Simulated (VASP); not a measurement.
# YSn3 (Pm-3m) in VASP: single point with r2SCAN

Aim: the single point of YSn3 with r2SCAN.

Everything below comes from runs of VASP 6.6.1. Logs are shortened: lines on timing, memory, paths and dates and some standing lists are left out, and cuts for length are marked.

### 1 The cell of the first run

The structure is cubic, space group Pm-3m (No. 221). The conventional cell has a = 4.697 Å, b = 4.697 Å, c = 4.697 Å, α = 90.00°, β = 90.00°, γ = 90.00°. Y (site symmetry m-3m) has 12 Sn at 3.32 Å within 4.4 Å. Within 4.4 Å of Sn (site symmetry 4/mmm) lie 4 Y at 3.32 Å and 8 Sn at 3.32 Å.

### 2 Single point, r2SCAN

File POSCAR:

```
YSn3
1.0
    4.6969490263      0.0000000000      0.0000000000
    0.0000000000      4.6969490263      0.0000000000
    0.0000000000      0.0000000000      4.6969490263
Y Sn
1 3
Direct
    0.0000000000      0.0000000000      0.0000000000
    0.0000000000      0.5000000000      0.5000000000
    0.5000000000      0.0000000000      0.5000000000
    0.5000000000      0.5000000000      0.0000000000
```

File INCAR.step1:

```
PREC = Accurate ; ENCUT = 520
ISMEAR = -1 ; SIGMA = 0.1
LREAL = F ; LASPH = T
NELM = 80 ; NBANDS = 34
GGA = PE ; ALGO = Normal
EDIFF = 1E-4 ; LWAVE = T
LCHARG = F
```

File INCAR.step2:

```
PREC = Accurate ; ENCUT = 520
EDIFF = 1E-6 ; ISMEAR = -1
SIGMA = 0.1 ; LREAL = F
LASPH = T ; NELM = 80
ALGO = Normal ; ISIF = 2
LWAVE = F ; LCHARG = F
METAGGA = R2SCAN ; LMIXTAU = T
NBANDS = 34 ; ISTART = 1
```

File KPOINTS:

```
regular mesh
0
Gamma
  9 9 9
```

Potentials or basis: VASP PAW PBE potentials, release 64 (Y_sv, Sn_d).

The run is started by

```bash
cat potpaw_PBE.64/Y_sv/POTCAR potpaw_PBE.64/Sn_d/POTCAR > POTCAR
cp INCAR.step1 INCAR
mpirun -np 1 vasp_std > vasp.out
cp INCAR.step2 INCAR
mpirun -np 1 vasp_std > vasp.out
```

OUTCAR:

```text
PREC = Accurate
   ENCUT = 520
   EDIFF = 1E-6
   ISMEAR = -1
   LREAL = F
   LASPH = T
   NELM = 80
   ISIF = 2
   METAGGA = R2SCAN
   ISTART = 1

 ion  position               nearest neighbor table
   1  0.000  0.000  0.000-   2 3.32   3 3.32   4 3.32   2 3.32   3 3.32   2 3.32   4 3.32   2 3.32
                             3 3.32   4 3.32   3 3.32   4 3.32
   2  0.000  0.500  0.500-   1 3.32   3 3.32   4 3.32   1 3.32   4 3.32   1 3.32   3 3.32   1 3.32
                             3 3.32   4 3.32   4 3.32   3 3.32
   3  0.500  0.000  0.500-   1 3.32   2 3.32   4 3.32   1 3.32   4 3.32   2 3.32   4 3.32   4 3.32
                             1 3.32   2 3.32   1 3.32   2 3.32
   4  0.500  0.500  0.000-   1 3.32   2 3.32   3 3.32   2 3.32   3 3.32   1 3.32   3 3.32   3 3.32
                             1 3.32   2 3.32   2 3.32   1 3.32

  LATTYP: Found a simple cubic cell.
 ALAT       =     4.6969490263

  Lattice vectors:

 A1 = (   4.6969490263,   0.0000000000,   0.0000000000)
 A2 = (   0.0000000000,   4.6969490263,   0.0000000000)
 A3 = (   0.0000000000,   0.0000000000,   4.6969490263)

Analysis of symmetry for initial positions (statically):
=====================================================================
 Subroutine PRICEL returns:
 Original cell was already a primitive cell.

 Routine SETGRP: Setting up the symmetry group for a
 simple cubic supercell.

 Subroutine GETGRP returns: Found 48 space group operations
 (whereof 48 operations were pure point group operations)
 out of a pool of 48 trial point group operations.

The static configuration has the point symmetry O_h .

Analysis of symmetry for dynamics (positions and initial velocities):
=====================================================================
 Subroutine PRICEL returns:
 Original cell was already a primitive cell.

 Routine SETGRP: Setting up the symmetry group for a
 simple cubic supercell.

 Subroutine GETGRP returns: Found 48 space group operations
 (whereof 48 operations were pure point group operations)
 out of a pool of 48 trial point group operations.

The dynamic configuration has the point symmetry O_h .

 Subroutine INISYM returns: Found 48 space group operations
 (whereof 48 operations are pure point group operations),
 and found     1 'primitive' translations

----------------------------------------------------------------------------------------

                                     Primitive cell

  volume of cell :     103.6209

  direct lattice vectors                    reciprocal lattice vectors
     4.696949026  0.000000000  0.000000000     0.212904163  0.000000000  0.000000000
     0.000000000  4.696949026  0.000000000     0.000000000  0.212904163  0.000000000
     0.000000000  0.000000000  4.696949026     0.000000000  0.000000000  0.212904163

  length of vectors
     4.696949026  4.696949026  4.696949026     0.212904163  0.212904163  0.212904163

  position of ions in fractional coordinates (direct lattice)
     0.000000000  0.000000000  0.000000000
     0.000000000  0.500000000  0.500000000
     0.500000000  0.000000000  0.500000000
     0.500000000  0.500000000  0.000000000

  ion indices of the primitive-cell ions
   primitive index   ion index
                 1           1
                 2           2
                 3           3
                 4           4

----------------------------------------------------------------------------------------

 KPOINTS: regular mesh

Automatic generation of k-mesh.
 Grid dimensions read from file:
 generate k-points for:    9    9    9

 Generating k-lattice:

  Cartesian coordinates                     Fractional coordinates (reciprocal lattice)
     0.023656018  0.000000000  0.000000000     0.111111111  0.000000000  0.000000000
     0.000000000  0.023656018  0.000000000     0.000000000  0.111111111  0.000000000
     0.000000000  0.000000000  0.023656018     0.000000000  0.000000000  0.111111111

  Length of vectors
     0.023656018  0.023656018  0.023656018

  Shift w.r.t. Gamma in fractional coordinates (k-lattice)
     0.000000000  0.000000000  0.000000000

 Subroutine IBZKPT returns following result:
 ===========================================

 Found     35 irreducible k-points:

 Following reciprocal coordinates:
            Coordinates               Weight
  0.000000  0.000000  0.000000      1.000000
  0.111111  0.000000  0.000000      6.000000
  0.222222  0.000000  0.000000      6.000000
  0.333333  0.000000  0.000000      6.000000
  0.444444  0.000000  0.000000      6.000000
  0.111111  0.111111  0.000000     12.000000
[... 16 lines left out ...]
  0.333333  0.333333  0.111111     24.000000
  0.444444  0.333333  0.111111     48.000000
 [... further k-points ...]
   k-points           NKPTS =     35   k-points in BZ     NKDIM =     35   number of bands    NBANDS=     34
   number of dos      NEDOS =    301   number of ions     NIONS =      4
   total plane-waves  NPLWV =  46656
   dimension x,y,z NGX =    36 NGY =   36 NGZ =   36
   dimension x,y,z NGXF=    72 NGYF=   72 NGZF=   72
   ions per type =               1   3
   NGX,Y,Z   is equivalent  to a cutoff of  12.74, 12.74, 12.74 a.u.
   NGXF,Y,Z  is equivalent  to a cutoff of  25.48, 25.48, 25.48 a.u.
 SYSTEM =  unknown system
   PREC   = accura    normal or accurate (medium, high low for compatibility)
   ISTART =      1    job   : 0-new  1-cont  2-samecut
   ICHARG =      0    charge: 1-file 2-atom 10-const
   ISPIN  =      1    spin polarized calculation?
   LNONCOLLINEAR =      F non collinear calculations
   LSORBIT =      F    spin-orbit coupling
   LASPH  =      T    aspherical Exc in radial PAW
   ENCUT  =  520.0 eV  38.22 Ry    6.18 a.u.   8.73  8.73  8.73*2*pi/ulx,y,z
   NELM   =     80;   NELMIN=  2; NELMDL=  0     # of ELM steps
   EDIFF  = 0.1E-05   stopping-criterion for ELM
   LREAL  =      F    real-space projection
   EDIFFG = 0.1E-04   stopping-criterion for IOM
   NSW    =      0    number of steps for IOM
   IBRION =     -1    ionic relax: 0-MD 1-quasi-New 2-CG
   NFREE  =      0    steps in history (QN), initial steepest desc. (CG)
   ISIF   =      2    stress and relaxation
   ISYM   =      2    0-nonsym 1-usesym 2-fastsym
   POTIM  = 0.5000    time-step for ionic-motion
   TEBEG  =    0.0;   TEEND  =   0.0 temperature during run
   PSTRESS=    0.0 pullay stress
   NELECT =      53.0000    total number of electrons
   NUPDOWN=      -1.0000    fix difference up-down
   EMIN   =  10.00;   EMAX   =-10.00  energy-range for DOS
   EFERMI =   0.00;   METHOD = LEGACY
   ISMEAR =    -1;   SIGMA  =   0.10  broadening in eV -4-tet -1-fermi 0-gaus
   EFERMI_NEDOS =   21; number of points for ismear=-14 and -15
   IALGO  =     38    algorithm
   IMIX   =      4    mixing-type and parameters
     AMIX     =   0.40;   BMIX     =  1.00
     AMIX_MAG =   1.60;   BMIX_MAG =  1.00
  volume/ion in A,a.u.               =      25.91       174.82
  Fermi-wavevector in a.u.,A,eV,Ry     =   1.309235  2.474095 23.321696  1.714096
  Thomas-Fermi vector in A             =   2.439848
   LORBIT       =      0    0 simple, 1 ext, 2 COOP (PROOUT), +10 PAW based schemes
   METAGGA = R2SCAN    functional components
   LHFCALC =     F    Hartree Fock is set to
   AEXX    =    0.0000 exact exchange contribution
   IVDW    =     0    specifies the selected vdW correction
   LEPSILON=     F    determine dielectric tensor
   LRPA    =     F    only Hartree local field effects (RPA)
 non-spin polarized calculation
  energy-cutoff  :      520.00
  volume of cell :      103.62
 maximum number of plane-waves:      2818
 NGX is ok and might be reduce to    36
   NGX = 17   NGY = 17   NGZ = 17

 number of electron      52.9999952 magnetization

 Free energy of the ion-electron system (eV)
  ---------------------------------------------------
  ext. energy  EPLUGINS =         0.00000000
  ---------------------------------------------------
  free energy    TOTEN  =       -96.18273982 eV

  energy without entropy =      -96.11919045  energy(sigma->0) =      -96.15096513

 E-fermi :   7.9512     XC(G=0): -11.4059

 val. band max:        7.9497843935   @ k =   0.2222   0.2222   0.2222
 cond. band min:       7.9843298658   @ k =   0.3333   0.2222   0.0000
 fundamental gap:      0.0345454722
 Fermi energy:         7.9512175271

 k-point     1 :       0.0000    0.0000    0.0000
  band No.  band energies     occupation
      1     -37.0951      2.00000
      2     -16.4363      2.00000
      3     -16.4363      2.00000
      4     -16.4363      2.00000
      5     -14.4339      2.00000
      6     -14.4339      2.00000
[... 26 lines left out ...]
     33      10.1078      0.00000
     34      10.1078      0.00000

 k-point     2 :       0.1111    0.0000    0.0000
  band No.  band energies     occupation
      1     -37.0950      2.00000
      2     -16.4412      2.00000
      3     -16.4378      2.00000
      4     -16.4378      2.00000
      5     -14.4327      2.00000
      6     -14.4263      2.00000
[... 26 lines left out ...]
     33      10.5090      0.00000
     34      11.3243      0.00000

 k-point     3 :       0.2222    0.0000    0.0000
  band No.  band energies     occupation
      1     -37.0948      2.00000
      2     -16.4533      2.00000
      3     -16.4416      2.00000
      4     -16.4416      2.00000
      5     -14.4297      2.00000
      6     -14.4096      2.00000
[... 26 lines left out ...]
     33      11.3048      0.00000
     34      11.5823      0.00000
[... 704 lines left out ...]
 k-point    23 :       0.3333    0.3333    0.1111
  band No.  band energies     occupation
      1     -37.0940      2.00000
      2     -16.4684      2.00000
      3     -16.4591      2.00000
      4     -16.4540      2.00000
      5     -14.3842      2.00000
      6     -14.3628      2.00000
[... 26 lines left out ...]
     33      12.2463      0.00000
     34      12.5953      0.00000

 k-point    24 :       0.4444    0.3333    0.1111
  band No.  band energies     occupation
      1     -37.0939      2.00000
      2     -16.4685      2.00000
      3     -16.4627      2.00000
      4     -16.4558      2.00000
      5     -14.3719      2.00000
      6     -14.3538      2.00000
[... 26 lines left out ...]
     33      11.7708      0.00000
     34      12.5232      0.00000

 [... further k-points ...]

------------------------ aborting loop because EDIFF is reached ----------------------------------------

  FORCE on cell =-STRESS in cart. coord.  units (eV):
  Direction    XX          YY          ZZ          XY          YZ          ZX
  --------------------------------------------------------------------------------------
  -------------------------------------------------------------------------------------
  Total       -0.0105707     -0.0105707     -0.0105707      0.0000000      0.0000000      0.0000000
  in kB       -0.1634427     -0.1634427     -0.1634427      0.0000000      0.0000000      0.0000000
  external PRESSURE =      -0.1634427 kB  Pullay stress =       0.0000000 kB

 VOLUME and BASIS-vectors are now :
 -----------------------------------------------------------------------------
  energy-cutoff  :      520.00
  volume of cell :      103.62
      direct lattice vectors                 reciprocal lattice vectors
     4.696949026  0.000000000  0.000000000     0.212904163  0.000000000  0.000000000
     0.000000000  4.696949026  0.000000000     0.000000000  0.212904163  0.000000000
     0.000000000  0.000000000  4.696949026     0.000000000  0.000000000  0.212904163

 POSITION                                       TOTAL-FORCE (eV/Angst)
 -----------------------------------------------------------------------------------
      0.00000      0.00000      0.00000         0.000000      0.000000      0.000000
      0.00000      2.34847      2.34847         0.000000      0.000000      0.000000
      2.34847      0.00000      2.34847         0.000000      0.000000      0.000000
      2.34847      2.34847      0.00000         0.000000      0.000000      0.000000
 -----------------------------------------------------------------------------------
    total drift:                                0.000000      0.000000      0.000000

  FREE ENERGIE OF THE ION-ELECTRON SYSTEM (eV)
  ---------------------------------------------------
  free  energy   TOTEN  =       -96.1827398230 eV

  energy  without entropy=      -96.1191904450  energy(sigma->0) =      -96.15096513
```

Run time: 3.2 min. Hardware: 1 thread of Intel Xeon Platinum 8488C (Sapphire Rapids), shared host; peak memory 0.29 GiB.

What came out:

| Item | Value |
| --- | --- |
| Free energy | -96.1827 eV |
| Pressure | 0.0 GPa |
| Band gap on the k mesh | zero (an odd number of electrons rules out a gap without spin polarisation) |

Caveat: the PAW data sets were made with another functional, which shifts forces and pressure a little; spin-orbit coupling is left out, which moves the levels of the heavy elements.
